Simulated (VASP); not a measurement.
**A VASP study of C (Graphite) (PBE + D3(BJ)): structure first, properties next**

What structure and properties does PBE + D3(BJ) give C (Graphite), and how near are they to the measured ones? The steps: first try, relaxing cell and atoms (PBE + D3(BJ)), density, ELF and potential (PBE + D3(BJ)), bands along the symmetry lines (PBE + D3(BJ)), density of states (PBE + D3(BJ)), zone-centre phonons (PBE + D3(BJ)), elastic constants (PBE + D3(BJ)), independent-particle dielectric function (PBE + D3(BJ)), core levels (PBE + D3(BJ)), band structure (HSE06) and bands along the symmetry lines (TB-mBJ). Left out of this account: 1 further run (dielectric: a response that the mesh can't converge at so small a gap). The start is a cell from a database of measured crystal structures.

Calculated with VASP 6.6.1; PBE with D3(BJ); plane waves and PAW (C), in the first sound run; inputs show where later runs differ.

Experimental background.

“The phonon dispersion of graphite by inelastic x-ray scattering” (2007, arxiv:0705.2418) quotes from earlier work for C, hexagonal graphite (earlier work): lattice constant a 2.464 Å [literature value from earlier neutron diffraction, different sample]; lattice constant c 6.711 Å [literature value from earlier neutron diffraction, different sample]; infrared mode (A2u mode at Gamma) 107.5 meV [literature value quoted in introductory discussion; measurement details not given]; infrared mode (E1u IR-active mode at Gamma) 196.9 meV [literature value quoted in introductory discussion; measurement details not given].

“Can buckling account for the features seen in graphite's Raman spectra?” (2005, arxiv:cond-mat/0510783) quotes from earlier work for C, hexagonal graphite (graphite, earlier literature report): Raman mode (low-frequency E2g mode, zone centre) 42 cm⁻¹ [literature value quoted in the introduction].

### 1. Starting point

It takes space group P6_3/mmc (No. 194, hexagonal). Conventional cell: a = 2.464 Å, b = 2.464 Å, c = 6.711 Å, α = 90.00°, β = 90.00°, γ = 120.00°. C has 3 C at 1.42 Å nearest. C has 3 C at 1.42 Å nearest.

Structure file:

```cif
data_structure
_symmetry_space_group_name_H-M 'P6_3/mmc'
_symmetry_Int_Tables_number 194
_cell_length_a 2.4640
_cell_length_b 2.4640
_cell_length_c 6.7110
_cell_angle_alpha 90.000
_cell_angle_beta 90.000
_cell_angle_gamma 120.000
_cell_volume 35.29
loop_
_atom_site_label
_atom_site_type_symbol
_atom_site_symmetry_multiplicity
_atom_site_Wyckoff_symbol
_atom_site_fract_x
_atom_site_fract_y
_atom_site_fract_z
_atom_site_occupancy
C1 C 2 b 0.00000 0.00000 0.25000 1
C2 C 2 c 0.33333 0.66667 0.25000 1
```

### 2. First try

This run is made with a changed input; what comes of it follows.

INCAR

```
SYSTEM = C
PREC = Accurate
ENCUT = 520
EDIFF = 1E-06
NELM = 91
ISMEAR = -5
SIGMA = 0.05
LREAL = .FALSE.
ALGO = Normal
GGA = PE
IVDW = 12
NBANDS = 14
LORBIT = 11
LWAVE = .FALSE.
LCHARG = .FALSE.
KPAR = 4
IBRION = 2
NSW = 30
ISIF = 3
EDIFFG = -0.01
```

POSCAR

```
C
1.0
    2.4640000000      0.0000000000      0.0000000000
   -1.2320000000      2.1338865949      0.0000000000
    0.0000000000      0.0000000000      6.7110000000
C
4
Direct
    0.0000000000      0.0000000000      0.2500000000
    0.0000000000      0.0000000000      0.7500000000
    0.3333333333      0.6666666667      0.2500000000
    0.6666666667      0.3333333333      0.7500000000
```

KPOINTS

```
Automatic mesh
0
Gamma
1 1 1
0 0 0
```

PAW data sets: C (PBE family, release 64).

Started as:

```
$ mpirun -np 4 vasp_std
```

Output:

```text
[banner, memory and clock lines left out]
running    4 mpi-ranks, on    1 nodes
[...]
LDA part: xc-table for (Slater+PW92), standard interpolation
|                                                                             |
|     EEEEEEE  RRRRRR   RRRRRR   OOOOOOO  RRRRRR      ###     ###     ###     |
|     E        R     R  R     R  O     O  R     R     ###     ###     ###     |
|     E        R     R  R     R  O     O  R     R     ###     ###     ###     |
|     EEEEE    RRRRRR   RRRRRR   O     O  RRRRRR       #       #       #      |
|     E        R   R    R   R    O     O  R   R                               |
|     E        R    R   R    R   O     O  R    R      ###     ###     ###     |
|     EEEEEEE  R     R  R     R  OOOOOOO  R     R     ###     ###     ###     |
|                                                                             |
|     IBZKPT: tetrahedron method fails for NKPT<4. NKPT = 1                   |
|                                                                             |
|       ---->  I REFUSE TO CONTINUE WITH THIS SICK JOB ... BYE!!! <----       |
|                                                                             |

1
1
1
1
```

Elapsed: 3.6 s, on 4 MPI ranks of AMD EPYC 9R45, shared host.

The logs omit lines about the potential files and the build; timing stands in the text.

The input was rejected at the start.

VASP's message: “IBZKPT: tetrahedron method fails for NKPT<4. NKPT = 1”. No number of this run is used.

The fault in the input: tetrahedra on too few k points (ISMEAR = -5 and k-mesh = [1, 1, 1]). Use more k-points.

### 3. Relaxing cell and atoms (PBE + D3(BJ))

Properties are meant for the cell that this level of theory prefers, so cell and atoms are relaxed first (ISIF = 3) until forces and stress are small; EDIFFG sets the threshold.

Edit INCAR of step 2 so:

```diff
@@ -4,4 +4,4 @@
 EDIFF = 1E-06
-NELM = 91
-ISMEAR = -5
+NELM = 100
+ISMEAR = 0
 SIGMA = 0.05
@@ -17,3 +17,3 @@
 IBRION = 2
-NSW = 30
+NSW = 60
 ISIF = 3
```

POSCAR is that of step 2.

KPOINTS

```
Automatic mesh
0
Gamma
10 10 4
0 0 0
```

Started as:

```
$ mpirun -np 4 vasp_std
```

Output:

```text
[banner, memory and clock lines left out]
running    4 mpi-ranks, on    1 nodes
 distrk:  each k-point on    1 cores,    4 groups
 distr:  one band on    1 cores,    1 groups

 POSCAR found type information on POSCAR C
 POSCAR found :  1 types and       4 ions
 LDA part: xc-table for (Slater+PW92), standard interpolation
 POSCAR, INCAR and KPOINTS ok, starting setup
 FFT: planning ... GRIDC
 FFT: planning ... GRID_SOFT
 FFT: planning ... GRID
 WAVECAR not read
 entering main loop
       N       E                     dE             d eps       ncg     rms          rms(c)
DAV:   1     0.396667022402E+02    0.39667E+02   -0.80556E+03  1184   0.105E+03
DAV:   2    -0.360884199964E+02   -0.75755E+02   -0.69696E+02  1676   0.209E+02
DAV:   3    -0.391913280957E+02   -0.31029E+01   -0.30855E+01  1560   0.398E+01
DAV:   4    -0.392233802476E+02   -0.32052E-01   -0.32032E-01  1470   0.480E+00
DAV:   5    -0.392240279768E+02   -0.64773E-03   -0.64758E-03  1578   0.644E-01    0.895E+00
DAV:   6    -0.374119754417E+02    0.18121E+01   -0.14581E+00  1362   0.796E+00    0.522E+00
DAV:   7    -0.368373289289E+02    0.57465E+00   -0.17109E+00  1350   0.878E+00    0.148E+00
DAV:   8    -0.368454999616E+02   -0.81710E-02   -0.68590E-02  1368   0.169E+00    0.292E-01
DAV:   9    -0.368446640972E+02    0.83586E-03   -0.19734E-03  1542   0.325E-01    0.868E-02
DAV:  10    -0.368448496470E+02   -0.18555E-03   -0.40076E-04  1338   0.145E-01    0.505E-02
DAV:  11    -0.368448551468E+02   -0.54999E-05   -0.22136E-05  1494   0.360E-02    0.324E-03
DAV:  12    -0.368448557464E+02   -0.59959E-06   -0.11237E-06  1264   0.804E-03
   1 F= -.37470168E+02 E0= -.37470168E+02  d E =-.374702E+02
 curvature:   0.00 expect dE= 0.000E+00 dE for cont linesearch  0.000E+00
 trial: gam= 0.00000 g(F)=  0.177E-45 g(S)=  0.189E-02 ort = 0.000E+00 (trialstep = 0.100E+01)
 search vector abs. value=  0.189E-02
 bond charge predicted
       N       E                     dE             d eps       ncg     rms          rms(c)
DAV:   1    -0.368450163569E+02   -0.16121E-03   -0.39561E-02  1296   0.184E+00    0.154E-01
DAV:   2    -0.368447994959E+02    0.21686E-03   -0.53654E-04  1512   0.181E-01    0.100E-01
DAV:   3    -0.368446516793E+02    0.14782E-03   -0.12705E-04  1338   0.864E-02    0.181E-02
DAV:   4    -0.368446517429E+02   -0.63532E-07   -0.31751E-06  1506   0.131E-02
   2 F= -.37468829E+02 E0= -.37468829E+02  d E =0.133838E-02
[...]
3 F= -.37470446E+02 E0= -.37470446E+02  d E =-.278707E-03
 curvature:  -0.15 expect dE=-0.578E-05 dE for cont linesearch -0.324E-08
 trial: gam= 0.01748 g(F)=  0.599E-45 g(S)=  0.394E-04 ort = 0.646E-05 (trialstep = 0.858E+00)
 search vector abs. value=  0.402E-04
 bond charge predicted
       N       E                     dE             d eps       ncg     rms          rms(c)
DAV:   1    -0.368459511764E+02   -0.52623E-03   -0.15986E-03  1236   0.301E-01    0.282E-02
DAV:   2    -0.368459166037E+02    0.34573E-04   -0.49349E-05  1338   0.495E-02    0.157E-02
DAV:   3    -0.368459014212E+02    0.15183E-04   -0.40543E-05  1344   0.424E-02    0.415E-03
DAV:   4    -0.368459014566E+02   -0.35342E-07   -0.14907E-06  1288   0.829E-03
   4 F= -.37470475E+02 E0= -.37470475E+02  d E =-.281802E-04
 trial-energy change:   -0.000028  1 .order   -0.000028   -0.000034   -0.000023
 step:   2.6133(harm=  2.6133)  dis= 0.00000  next Energy=   -37.470498 (dE=-0.517E-04)
 reached required accuracy - stopping structural energy minimisation
```

Wall time 6.6 s (4 MPI ranks); peak memory 0.52 GiB.

OUTCAR, selected parts (step 3):

```text
ion  position               nearest neighbor table
   1  0.000  0.000  0.250-   3 1.42   3 1.42   3 1.42
   2  0.000  0.000  0.750-   4 1.42   4 1.42   4 1.42
   3  0.333  0.667  0.250-   1 1.42   1 1.42   1 1.42
   4  0.667  0.333  0.750-   2 1.42   2 1.42   2 1.42

  LATTYP: Found a hexagonal cell.
 ALAT       =     2.4640000000
 C/A-ratio  =     2.7236201299

 Subroutine GETGRP returns: Found 24 space group operations
 (whereof 12 operations were pure point group operations)

The static configuration has the point symmetry D_3d.
 The point group associated with its full space group is D_6h.

 Found     42 irreducible k-points:

   k-points           NKPTS =     42   k-points in BZ     NKDIM =     42   number of bands    NBANDS=     14

   dimension x,y,z NGX =    18 NGY =   18 NGZ =   50
   dimension x,y,z NGXF=    36 NGYF=   36 NGZF=  100

   ENCUT  =  520.0 eV  38.22 Ry    6.18 a.u.   4.58  4.58 12.48*2*pi/ulx,y,z

   NELECT =      16.0000    total number of electrons

 k-points in reciprocal lattice and weights: Automatic mesh
   0.00000000  0.00000000  0.00000000       0.003
   0.10000000  0.00000000  0.00000000       0.015
   0.20000000  0.00000000  0.00000000       0.015
   0.30000000  0.00000000  0.00000000       0.015
   0.40000000  0.00000000  0.00000000       0.015
   0.50000000  0.00000000  0.00000000       0.007
   0.10000000  0.10000000  0.00000000       0.015
   0.20000000  0.10000000  0.00000000       0.030
   0.30000000  0.10000000  0.00000000       0.030
[...]
0.40000000  0.20000000  0.50000000       0.015
   0.30000000  0.30000000  0.50000000       0.015

 Edisp (eV)   -0.62502

 average (electrostatic) potential at core
       1 -50.7575       2 -50.7575       3 -50.7261       4 -50.7261

 E-fermi :   4.3794

 k-point     1 :       0.0000    0.0000    0.0000
  band No.  band energies     occupation
    ...
      4      -1.8869      2.00000
      5       1.6512      2.00000
      6       1.6512      2.00000
      7       1.6695      2.00000
      8       1.6695      2.00000
      9       8.9456      0.00000
     10      12.9777      0.00000
     11      12.9777      0.00000
     12      13.0293      0.00000
     13      13.0293      0.00000
    ...

 k-point     2 :       0.1000    0.0000    0.0000
  band No.  band energies     occupation
    ...
      4      -1.6168      2.00000
      5       0.7221      2.00000
      6       0.7611      2.00000
      7       1.1718      2.00000
      8       1.2026      2.00000
      9       9.2335      0.00000
     10      13.0312      0.00000
     11      13.1303      0.00000
     12      13.9636      0.00000
     13      14.0147      0.00000
    ...

 k-point     3 :       0.2000    0.0000    0.0000
  band No.  band energies     occupation
    ...
      4      -1.4794      2.00000
      5      -1.4017      2.00000
      6      -0.8210      2.00000
      7       0.1504      2.00000
      8       0.1941      2.00000
      9      10.0981      0.00000
     10      12.8105      0.00000
     11      12.9759      0.00000
     12      13.0370      0.00000
     13      13.4483      0.00000
    ...

 Edisp (eV)   -0.62457

  Total      -0.00938    -0.00938     0.03850     0.00000     0.00000     0.00000
  in kB      -0.42476    -0.42476     1.74341     0.00000     0.00000     0.00000
  external pressure =        0.30 kB  Pullay stress =        0.00 kB

  energy-cutoff  :      520.00
  volume of cell :       35.38
      direct lattice vectors                 reciprocal lattice vectors
     2.466439242  0.000000000 -0.000000000     0.405442787  0.234082502  0.000000000
    -1.233219621  2.135999041 -0.000000000    -0.000000000  0.468165004  0.000000000
    -0.000000000 -0.000000000  6.716097699     0.000000000  0.000000000  0.148895988

 POSITION                                       TOTAL-FORCE (eV/Angst)
 -----------------------------------------------------------------------------------
     -1.23322      2.13600      1.67902         0.000000      0.000000     -0.000000
      2.46644      0.00000      5.03707        -0.000000     -0.000000     -0.000000
     -0.00000      1.42400      1.67902        -0.000000     -0.000000      0.000000
      1.23322      0.71200      5.03707        -0.000000      0.000000      0.000000
 -----------------------------------------------------------------------------------
    total drift:                                0.000000     -0.000000     -0.000000

  FREE ENERGIE OF THE ION-ELECTRON SYSTEM (eV)
  ---------------------------------------------------
  free  energy   TOTEN  =       -37.4704745819 eV

  energy  without entropy=      -37.4704745819  energy(sigma->0) =      -37.47047458

 reached required accuracy - stopping structural energy minimisation

 total charge
# of ion       s       p       d       tot
------------------------------------------
    1        0.864   1.784   0.000   2.648
    2        0.864   1.784   0.000   2.648
    3        0.863   1.788   0.000   2.651
    4        0.863   1.788   0.000   2.651
--------------------------------------------------
tot          3.452   7.145   0.000  10.597

[... 3 further parts left out ...]
```

CONTCAR:

```
C
   1.00000000000000
     2.4664392422403938    0.0000000000000000   -0.0000000000000000
    -1.2332196211201969    2.1359990406460914   -0.0000000000000000
    -0.0000000000000000   -0.0000000000000000    6.7160976990661734
  C
     4
Direct
     0.0000000000000000    1.0000000000000000    0.2500000000000000
     1.0000000000000000    0.0000000000000000    0.7500000000000000
     0.3333333332999970    0.6666666667000030    0.2500000000000000
     0.6666666667000030    0.3333333332999970    0.7500000000000000
```

This mesh shows a gap, but another run on the same cell finds none, so it misses the points where the bands meet. The run keeps the 24 symmetry operations of its start, so it cannot find a distortion of lower symmetry.

Little changed from the start: no atom moved by 0.005 Å and no cell edge by 0.1 %.

Numbers from this step:

| Item | Value |
| --- | --- |
| electrons | 16 |
| bands | 14 |
| irreducible k-points | 42 |
| symmetry operations | 24 |
| free energy (TOTEN) | -37.47 eV |
| Fermi energy | 4.379 eV |
| pressure | 0.02980 GPa |
| SCF cycles over all ionic steps | 24 |

It ends with forces that vanish by symmetry and a pressure of 0.03 GPa. The volume lies +0.3 % from that of the database's start.

(Continued in part 2 of 7.)

[Lines on the potential files, build, host, timing and source positions are cut from VASP's logs without a mark.]

[Logs are printed without paths, hosts, clocks, repeated set-up lines and the standing remarks that a program may print on its own settings, such as how far it seeks lower states.]

[Hosts, paths, dates, database ids (printed as entryN), source tags and the programs' standing remarks are cut or masked in the printed files.]

[A measured line is paired with the nearest computed mode of its activity, which favours agreement.]

[In band tables of VASP the shares of atoms and orbitals are scaled to a sum of 1 inside the atoms' spheres.]
